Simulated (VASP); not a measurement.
# Co2Si with LDA: from relaxation to properties, part 5 of 8

Aim: relax Co2Si, then compute properties on the relaxed cell. The start is a cell from a database of measured crystal structures.

VASP 6.6.1; LDA, spin-polarised from a ferromagnetic start; plane waves and PAW (Co, Si).

So far. Step 4 (Density, ELF and potential (LDA)): In this run the pressure is 0.33 GPa, with stress components up to 0.35 GPa and forces up to 0.009 eV/Å, so either the cell is not fully relaxed at these settings or the loop stopped before the stress settled. Step 5 (Band structure (LDA)): At the settings of the relaxation, from a rebuilt basis or a loop that stopped before the stress settled, the cell is under a pressure of 0.3 GPa.

**6. Density of states (LDA)**

A density of states needs more k-points than a total energy; ISMEAR = -5 takes tetrahedra, and LORBIT projects the states on the PAW spheres. The mesh is finer than in the run before.

INCAR

```
SYSTEM = Co2Si
PREC = Accurate
ENCUT = 400
EDIFF = 1E-06
NELM = 100
ISMEAR = -5
SIGMA = 0.2
LREAL = .FALSE.
ALGO = Normal
GGA = CA
NBANDS = 88
ISPIN = 2
MAGMOM = 2 2 2 2 2 2 2 2 0 0 0 0
LASPH = .TRUE.
LMAXMIX = 4
LORBIT = 11
LWAVE = .FALSE.
LCHARG = .FALSE.
KPAR = 8
NEDOS = 2001
```

POSCAR

```
Co2Si
1.0
    4.7585978394      0.0000000000      0.0000000000
    0.0000000000      3.6340139510      0.0000000000
    0.0000000000      0.0000000000      6.9083654600
Co Si
8 4
Direct
    0.9612816497      0.7500000000      0.2190710225
    0.0387183503      0.2500000000      0.7809289775
    0.5387183503      0.2500000000      0.7190710225
    0.4612816497      0.7500000000      0.2809289775
    0.8269580259      0.7500000000      0.5652619719
    0.1730419741      0.2500000000      0.4347380281
    0.6730419741      0.2500000000      0.0652619719
    0.3269580259      0.7500000000      0.9347380281
    0.3003515370      0.7500000000      0.6051071755
    0.6996484630      0.2500000000      0.3948928245
    0.1996484630      0.2500000000      0.1051071755
    0.8003515370      0.7500000000      0.8948928245
```

KPOINTS

```
Automatic mesh
0
Gamma
8 11 6
0 0 0
```

PAW data sets: Co and Si (LDA family, release 64).

Run with:

```console
$ mpirun -np 8 vasp_std
```

Log:

```text
[... set-up lines as in an earlier step ...]
 entering main loop
       N       E                     dE             d eps       ncg     rms          rms(c)
DAV:   1     0.633173220919E+03    0.63317E+03   -0.26861E+04 42256   0.105E+03
DAV:   2    -0.222618983327E+02   -0.65544E+03   -0.58902E+03 42248   0.271E+02
DAV:   3    -0.102758118100E+03   -0.80496E+02   -0.68800E+02 44552   0.107E+02
DAV:   4    -0.106235135817E+03   -0.34770E+01   -0.34326E+01 48592   0.249E+01
DAV:   5    -0.106325539821E+03   -0.90404E-01   -0.90356E-01 56960   0.315E+00    0.416E+01
DAV:   6    -0.107399430975E+03   -0.10739E+01   -0.55252E+01 52864   0.876E+01    0.303E+01
DAV:   7    -0.994901659773E+02    0.79093E+01   -0.37569E+01 51008   0.795E+01    0.254E+01
DAV:   8    -0.989857323551E+02    0.50443E+00   -0.16389E+01 52800   0.636E+01    0.207E+01
DAV:   9    -0.961523463058E+02    0.28334E+01   -0.40555E+00 55720   0.282E+01    0.438E+00
DAV:  10    -0.961502281317E+02    0.21182E-02   -0.79356E-01 52736   0.490E+00    0.225E+00
DAV:  11    -0.961317146557E+02    0.18513E-01   -0.64915E-02 55440   0.197E+00    0.996E-01
DAV:  12    -0.961278628308E+02    0.38518E-02   -0.87786E-03 54000   0.589E-01    0.337E-01
DAV:  13    -0.961274151100E+02    0.44772E-03   -0.94289E-04 50856   0.155E-01    0.187E-01
DAV:  14    -0.961273831801E+02    0.31930E-04   -0.84772E-05 54624   0.621E-02    0.905E-02
DAV:  15    -0.961274037802E+02   -0.20600E-04   -0.28408E-05 50848   0.310E-02    0.316E-02
DAV:  16    -0.961274087905E+02   -0.50103E-05   -0.10958E-05 48384   0.242E-02    0.132E-02
DAV:  17    -0.961274136495E+02   -0.48590E-05   -0.16056E-06 31912   0.886E-03    0.467E-03
DAV:  18    -0.961274160955E+02   -0.24460E-05   -0.44666E-07 25984   0.326E-03    0.216E-03
DAV:  19    -0.961274163726E+02   -0.27706E-06   -0.99515E-08 25192   0.147E-03
   1 F= -.96127416E+02 E0= -.96127416E+02  d E =0.000000E+00  mag=     1.2126
 -----------------------------------------------------------------------------
|                                                                             |
|           W    W    AA    RRRRR   N    N  II  N    N   GGGG   !!!           |
|           W    W   A  A   R    R  NN   N  II  NN   N  G    G  !!!           |
|           W    W  A    A  R    R  N N  N  II  N N  N  G       !!!           |
|           W WW W  AAAAAA  RRRRR   N  N N  II  N  N N  G  GGG   !            |
|           WW  WW  A    A  R   R   N   NN  II  N   NN  G    G                |
|           W    W  A    A  R    R  N    N  II  N    N   GGGG   !!!           |
|                                                                             |
|     Tetrahedron method does not include variations of the Fermi             |
|     occupations, so forces and stress will be inaccurate. We suggest        |
|     using a different smearing scheme ISMEAR = 1 or 2 for metals in         |
|     relaxations.                                                            |
|                                                                             |
 -----------------------------------------------------------------------------
```

Run time: 3.1 min. Hardware: 8 MPI ranks of AMD EPYC 9R45, shared host; peak memory 8.2 GiB.

Parts of OUTCAR (step 6):

```text
   k-points           NKPTS =    120   k-points in BZ     NKDIM =    120   number of bands    NBANDS=     88

   NELECT =      88.0000    total number of electrons

 E-fermi :  12.4347

 spin component 1
 k-point     1 :       0.0000    0.0000    0.0000
  band No.  band energies     occupation
    ...
     41      12.0186      1.00000
     42      12.0262      1.00000
     43      12.1908      1.00000
     44      12.2860      1.00000
     45      12.3913      0.99179
     46      12.4276      0.00271
     47      12.8867      0.00000
     48      13.3940      0.00000
     49      14.2092      0.00000
     50      14.5954      0.00000
    ...

 k-point     2 :       0.1250    0.0000    0.0000
  band No.  band energies     occupation
    ...
     41      11.9749      1.00000
     42      12.1495      1.00000
     43      12.1581      1.00000
     44      12.2113      1.00000
     45      12.4245      0.91877
     46      12.6833     -0.00052
     47      12.7445      0.00000
     48      13.6196      0.00000
     49      14.5600      0.00000
     50      14.9183      0.00000
    ...

  Total        0.2724161      0.4374358      0.2480847      0.0000000      0.0000000      0.0000000
  in kB        3.6534434      5.8665663      3.3271296      0.0000000      0.0000000      0.0000000
  external PRESSURE =       4.2823798 kB  Pullay stress =       0.0000000 kB

 POSITION                                       TOTAL-FORCE (eV/Angst)
 -----------------------------------------------------------------------------------
      4.57435      2.72551      1.51342         0.006737      0.000000      0.019861
      0.18425      0.90850      5.39494        -0.006737     -0.000000     -0.019861
      2.56354      0.90850      4.96761        -0.006737     -0.000000      0.019861
      2.19505      2.72551      1.94076         0.006737      0.000000     -0.019861
      3.93516      2.72551      3.90504         0.000620     -0.000000     -0.003977
      0.82344      0.90850      3.00333        -0.000620      0.000000      0.003977
      3.20274      0.90850      0.45085        -0.000620      0.000000     -0.003977
      1.55586      2.72551      6.45751         0.000620      0.000000      0.003977
      1.42925      2.72551      4.18030         0.005737     -0.000000     -0.009829
      3.32935      0.90850      2.72806        -0.005737      0.000000      0.009829
      0.95005      0.90850      0.72612        -0.005737     -0.000000     -0.009829
      3.80855      2.72551      6.18225         0.005737      0.000000      0.009829
 -----------------------------------------------------------------------------------
    total drift:                                0.000000      0.000000      0.000000

  FREE ENERGIE OF THE ION-ELECTRON SYSTEM (eV)
  ---------------------------------------------------
  free  energy   TOTEN  =       -96.1274163726 eV

  energy  without entropy=      -96.1274163726  energy(sigma->0) =      -96.12741637

 magnetization (x)
# of ion       s       p       d       tot
------------------------------------------
    1       -0.000  -0.003   0.205   0.202
    2       -0.000  -0.003   0.205   0.202
    3       -0.000  -0.003   0.205   0.202
    4       -0.000  -0.003   0.205   0.202
    5       -0.002  -0.005   0.126   0.119
    6       -0.002  -0.005   0.126   0.119
    7       -0.002  -0.005   0.126   0.119
    8       -0.002  -0.005   0.126   0.119
    9       -0.002  -0.007   0.000  -0.008
   10       -0.002  -0.007   0.000  -0.008
   11       -0.002  -0.007   0.000  -0.008
   12       -0.002  -0.007   0.000  -0.008
--------------------------------------------------
tot         -0.014  -0.058   1.323   1.251

[... 7 parts as in an earlier step ...]

[... 14 further parts left out ...]
```

The magnetic state follows from one typed start and may not be the lowest. With tetrahedra the forces and stress of a metal are not exact derivatives of the energy.

This step gave:

| Property | Result |
| --- | --- |
| SCF cycles | 19 |
| irreducible k-points | 120 |
| free energy (TOTEN) | -96.1274 eV |
| Fermi energy | 12.43 eV |
| pressure | 0.4282 GPa |
| moment of the cell, from the last line of the log | 1.213 μB |
| DOS at the Fermi level | 10.25 states/eV/cell |

Spin moment in the PAW sphere by atom:

```
atom  spin moment in the PAW sphere (μB)
 Co1                               0.202
 Co2                               0.202
 Co3                               0.202
 Co4                               0.202
 Co5                               0.119
 Co6                               0.119
 Co7                               0.119
 Co8                               0.119
 Si9                              -0.008
Si10                              -0.008
Si11                              -0.008
Si12                              -0.008
```

The density of states has structure finer than the step of the table below, so its rows give means over 0.5 eV, whole bins alone (the curve runs from -12.0 to 2.95 eV). Peaks (eV: height): total down -2.71: 10.9, -1.46: 10.5, -1.17: 11.3, -0.80: 15.5; total up -2.86: 12.2, -1.31: 12.3, -0.94: 16.7, -0.06: 8.98; Co d up -2.86: 9.75, -1.31: 11.0, -0.94: 15.2, -0.50: 8.57; Co d down -1.46: 9.41, -1.17: 10.1, -0.80: 14.1, 0.16: 9.26; Co p up -4.77: 0.462, -3.96: 0.634, -3.59: 0.702, -2.86: 0.644.

States under -12.0 eV and over 3.0 eV are left out. Table of density of states by energy, zero at the Fermi level; means over each step; 7 of 12 lines; values in states/eV/cell:

```
energy (eV)  total down  total up  Co d up  Co d down  Co p up  Co p down  Si p up
      -11.5       0.531     0.530  0.00687    0.00687   0.0341     0.0341  0.00805
      -11.0       0.745     0.744   0.0160     0.0158   0.0658     0.0660   0.0142
      -10.5       0.891     0.891   0.0301     0.0297   0.0979     0.0980   0.0189
      -10.0       0.857     0.859   0.0458     0.0451    0.110      0.110   0.0184
       -9.5        1.08      1.08   0.0858     0.0841    0.143      0.143   0.0255
       -9.0        1.77      1.78    0.231      0.226    0.240      0.239   0.0338
       -8.5        1.23      1.23    0.232      0.227    0.152      0.152   0.0182
       -8.0       0.363     0.353   0.0811     0.0822   0.0392     0.0404  0.00451
       -7.5      0.0142    0.0182  0.00250    0.00183  0.00147    0.00115  0.00277
       -7.0        1.11      1.18    0.213      0.192    0.102     0.0958    0.169
       -6.5        2.19      2.23    0.510      0.479    0.205      0.203    0.319
       -6.0        1.83      1.80    0.525      0.514    0.168      0.173    0.256
       -5.5        1.85      1.91    0.700      0.655    0.174      0.172    0.255
       -5.0        2.78      3.14     1.38       1.15    0.302      0.281    0.408
       -4.5        4.72      4.71     2.49       2.42    0.419      0.428    0.552
       -4.0        5.17      5.21     3.01       2.89    0.519      0.534    0.508
       -3.5        5.44      6.07     4.22       3.65    0.460      0.437    0.335
       -3.0        6.56      7.93     6.27       5.05    0.434      0.387    0.243
       -2.5        7.73      7.10     5.93       6.38    0.310      0.357    0.151
       -2.0        7.52      7.69     6.53       6.33    0.310      0.321    0.151
       -1.5        8.69      9.28     8.29       7.68    0.228      0.246    0.111
       -1.0        12.0      12.2     11.1       10.8    0.299      0.291   0.0890
       -0.5        8.88      7.87     7.18       8.05    0.206      0.250   0.0609
        0.0        5.78      5.52     5.03       5.31    0.153      0.144   0.0679
        0.5        4.11      2.99     2.46       3.54    0.169      0.179    0.104
        1.0        2.09      2.43     1.77       1.60    0.204      0.155    0.143
        1.5        2.47      2.05     1.32       1.69    0.227      0.238    0.150
        2.0        1.75      1.75    0.999       1.05    0.223      0.213    0.163
        2.5        2.06      2.00     1.04       1.11    0.253      0.252    0.229
```

The finer mesh and the other smearing move the Fermi level by -0.01 eV from the 6×7×4 run, a small shift, which tests the Fermi level alone. Of the states within 0.3 eV of the Fermi level, the largest shares in the PAW spheres are Co d 91 %. The rest lies in smaller channels or between the spheres.

**7. Volume scan with LDA, volume scale 0.94**

An equation of state needs energies on both sides of the minimum, all on one mesh and cutoff.

Edit INCAR of step 6 so:

```diff
@@ -5,3 +5,3 @@
 NELM = 100
-ISMEAR = -5
+ISMEAR = 1
 SIGMA = 0.2
@@ -10,3 +10,3 @@
 GGA = CA
-NBANDS = 88
+NBANDS = 72
 ISPIN = 2
@@ -19,2 +19,2 @@
 KPAR = 8
-NEDOS = 2001
+ISIF = 2
```

Edit POSCAR of step 6 so:

```diff
@@ -2,5 +2,5 @@
 1.0
-    4.7585978394      0.0000000000      0.0000000000
-    0.0000000000      3.6340139510      0.0000000000
-    0.0000000000      0.0000000000      6.9083654600
+    4.6614563404      0.0000000000      0.0000000000
+    0.0000000000      3.5598295853      0.0000000000
+    0.0000000000      0.0000000000      6.7673388385
 Co Si
```

KPOINTS

```
Automatic mesh
0
Gamma
6 7 4
0 0 0
```

Run with:

```console
$ mpirun -np 8 vasp_std
```

Log:

```text
[... set-up lines as in an earlier step ...]
 entering main loop
       N       E                     dE             d eps       ncg     rms          rms(c)
DAV:   1     0.644371624666E+03    0.64437E+03   -0.28950E+04 13824   0.130E+03
DAV:   2    -0.298441731426E+02   -0.67422E+03   -0.62117E+03 13824   0.322E+02
DAV:   3    -0.102637213879E+03   -0.72793E+02   -0.63989E+02 14704   0.126E+02
DAV:   4    -0.105488775863E+03   -0.28516E+01   -0.28228E+01 16136   0.274E+01
DAV:   5    -0.105574162701E+03   -0.85387E-01   -0.85353E-01 18712   0.389E+00    0.450E+01
DAV:   6    -0.104874496577E+03    0.69967E+00   -0.82865E+01 16832   0.104E+02    0.276E+01
DAV:   7    -0.994536018123E+02    0.54209E+01   -0.46764E+01 16280   0.101E+02    0.267E+01
DAV:   8    -0.979755549560E+02    0.14780E+01   -0.20854E+01 16856   0.801E+01    0.183E+01
DAV:   9    -0.957697572897E+02    0.22058E+01   -0.36872E+00 17920   0.327E+01    0.456E+00
DAV:  10    -0.956871628426E+02    0.82594E-01   -0.75675E-01 16912   0.651E+00    0.221E+00
DAV:  11    -0.956696921532E+02    0.17471E-01   -0.87617E-02 17648   0.261E+00    0.986E-01
DAV:  12    -0.956672317239E+02    0.24604E-02   -0.12825E-02 15792   0.841E-01    0.397E-01
DAV:  13    -0.956674686570E+02   -0.23693E-03   -0.15191E-03 18672   0.262E-01    0.268E-01
DAV:  14    -0.956676588929E+02   -0.19024E-03   -0.29894E-04 20144   0.135E-01    0.167E-01
DAV:  15    -0.956679435955E+02   -0.28470E-03   -0.34378E-04 18992   0.173E-01    0.126E-01
DAV:  16    -0.956680813745E+02   -0.13778E-03   -0.18294E-04 18960   0.103E-01    0.807E-02
DAV:  17    -0.956681821177E+02   -0.10074E-03   -0.72866E-05 20120   0.702E-02    0.676E-02
DAV:  18    -0.956682963443E+02   -0.11423E-03   -0.21250E-04 17600   0.143E-01    0.455E-02
DAV:  19    -0.956683589897E+02   -0.62645E-04   -0.22952E-04 18784   0.131E-01    0.240E-02
DAV:  20    -0.956683772385E+02   -0.18249E-04   -0.93012E-05 20120   0.685E-02    0.126E-02
DAV:  21    -0.956683804203E+02   -0.31819E-05   -0.27027E-05 16736   0.482E-02    0.650E-03
DAV:  22    -0.956683813014E+02   -0.88104E-06   -0.10041E-05 14696   0.183E-02    0.325E-03
DAV:  23    -0.956683815371E+02   -0.23567E-06   -0.29375E-06  9232   0.182E-02
   1 F= -.95668382E+02 E0= -.95661890E+02  d E =-.194738E-01  mag=    -0.0011
```

Run time: 75 s. Hardware: 8 MPI ranks; peak memory 3.5 GiB.

Parts of OUTCAR (step 7):

```text
   ENCUT  =  400.0 eV  29.40 Ry    5.42 a.u.   7.60  5.81 11.04*2*pi/ulx,y,z

   NELECT =      88.0000    total number of electrons

 E-fermi :  13.4991

 spin component 1
 k-point     1 :       0.0000    0.0000    0.0000
  band No.  band energies     occupation
    ...
     40      13.0496      1.00331
     41      13.0942      1.00738
     42      13.1106      1.00959
     43      13.2906      1.02899
     44      13.4350      0.75625
     45      13.5546      0.27497
     46      13.5823      0.17942
     47      14.0614     -0.00026
     48      14.6433     -0.00000
     49      15.5169     -0.00000
    ...

 k-point     2 :       0.1667    0.0000    0.0000
  band No.  band energies     occupation
    ...
     40      12.9051      1.00011
     41      12.9909      1.00096
     42      13.2390      1.03466
     43      13.2704      1.03432
     44      13.3660      0.94730
     45      13.5764      0.19845
     46      13.8252     -0.02165
     47      14.0258     -0.00062
     48      15.0649     -0.00000
     49      16.1244     -0.00000
    ...

  Total       13.6910567     14.9758714     14.3050539     -0.0000000      0.0000000      0.0000000
  in kB      195.3344306    213.6652685    204.0945132     -0.0000000      0.0000000      0.0000000
  external PRESSURE =     204.3647375 kB  Pullay stress =       0.0000000 kB

 POSITION                                       TOTAL-FORCE (eV/Angst)
 -----------------------------------------------------------------------------------
      4.48097      2.66987      1.48253        -0.045288      0.000000      0.113958
      0.18048      0.88996      5.28481         0.045288      0.000000     -0.113958
      2.51121      0.88996      4.86620         0.045288     -0.000000      0.113958
      2.15024      2.66987      1.90114        -0.045288      0.000000     -0.113958
      3.85483      2.66987      3.82532        -0.017017      0.000000      0.015496
      0.80663      0.88996      2.94202         0.017017     -0.000000     -0.015496
      3.13736      0.88996      0.44165         0.017017      0.000000      0.015496
      1.52410      2.66987      6.32569        -0.017017     -0.000000     -0.015496
      1.40008      2.66987      4.09497         0.114845      0.000000     -0.016815
      3.26138      0.88996      2.67237        -0.114845      0.000000      0.016815
      0.93065      0.88996      0.71130        -0.114845      0.000000     -0.016815
      3.73080      2.66987      6.05604         0.114845     -0.000000      0.016815
 -----------------------------------------------------------------------------------
    total drift:                                0.000000     -0.000000      0.000000

  FREE ENERGIE OF THE ION-ELECTRON SYSTEM (eV)
  ---------------------------------------------------
  free  energy   TOTEN  =       -95.6683815371 eV

  energy  without entropy=      -95.6489077345  energy(sigma->0) =      -95.66189027

 magnetization (x)
# of ion       s       p       d       tot
------------------------------------------
    1       -0.000  -0.000   0.000   0.000
    2       -0.000  -0.000   0.000   0.000
    3       -0.000  -0.000   0.000   0.000
    4       -0.000  -0.000   0.000   0.000
    5       -0.000  -0.000   0.000   0.000
    6       -0.000  -0.000   0.000   0.000
    7       -0.000  -0.000   0.000   0.000
    8       -0.000  -0.000   0.000   0.000
    9        0.000   0.000   0.000   0.000
   10        0.000   0.000   0.000   0.000
   11        0.000   0.000   0.000   0.000
   12        0.000   0.000   0.000   0.000
--------------------------------------------------
tot          0.000  -0.000   0.000   0.000

[... 4 parts as in an earlier step ...]

[... 17 further parts left out ...]
```

The scan keeps the cell's shape and the fractional positions fixed.

Numbers from this step:

* SCF cycles: 23
* bands: 72
* irreducible k-points: 48
* free energy (TOTEN): -95.6684 eV
* energy at zero smearing: -95.6619 eV
* Fermi energy: 13.50 eV
* pressure: 20.44 GPa
* moment of the cell, from the last line of the log: 0 μB

The spin moment in the PAW sphere vanishes on all atoms.

Force by atom:

```
atom  x (eV/Å)  y (eV/Å)  z (eV/Å)   size
 Co1    -0.045     0.000     0.114  0.123
 Co2     0.045     0.000    -0.114  0.123
 Co3     0.045     0.000     0.114  0.123
 Co4    -0.045     0.000    -0.114  0.123
 Co5    -0.017     0.000     0.015  0.023
 Co6     0.017     0.000    -0.015  0.023
 Co7     0.017     0.000     0.015  0.023
 Co8    -0.017     0.000    -0.015  0.023
 Si9     0.115     0.000    -0.017  0.116
Si10    -0.115     0.000     0.017  0.116
Si11    -0.115     0.000    -0.017  0.116
Si12     0.115     0.000     0.017  0.116
```

The pressure here is 20.44 GPa.

(Part 5 of 8 ends here.)

[Lines on the potential files, build, host, timing and source positions are cut from VASP's logs without a mark.]

[Logs are printed without paths, hosts, clocks, repeated set-up lines and the standing remarks that a program may print on its own settings, such as how far it seeks lower states.]

[Hosts, paths, dates, database ids (printed as entryN), source tags and the programs' standing remarks are cut or masked in the printed files.]

[A measured line is paired with the nearest computed mode of its activity, which favours agreement.]

[In band tables of VASP the shares of atoms and orbitals are scaled to a sum of 1 inside the atoms' spheres.]
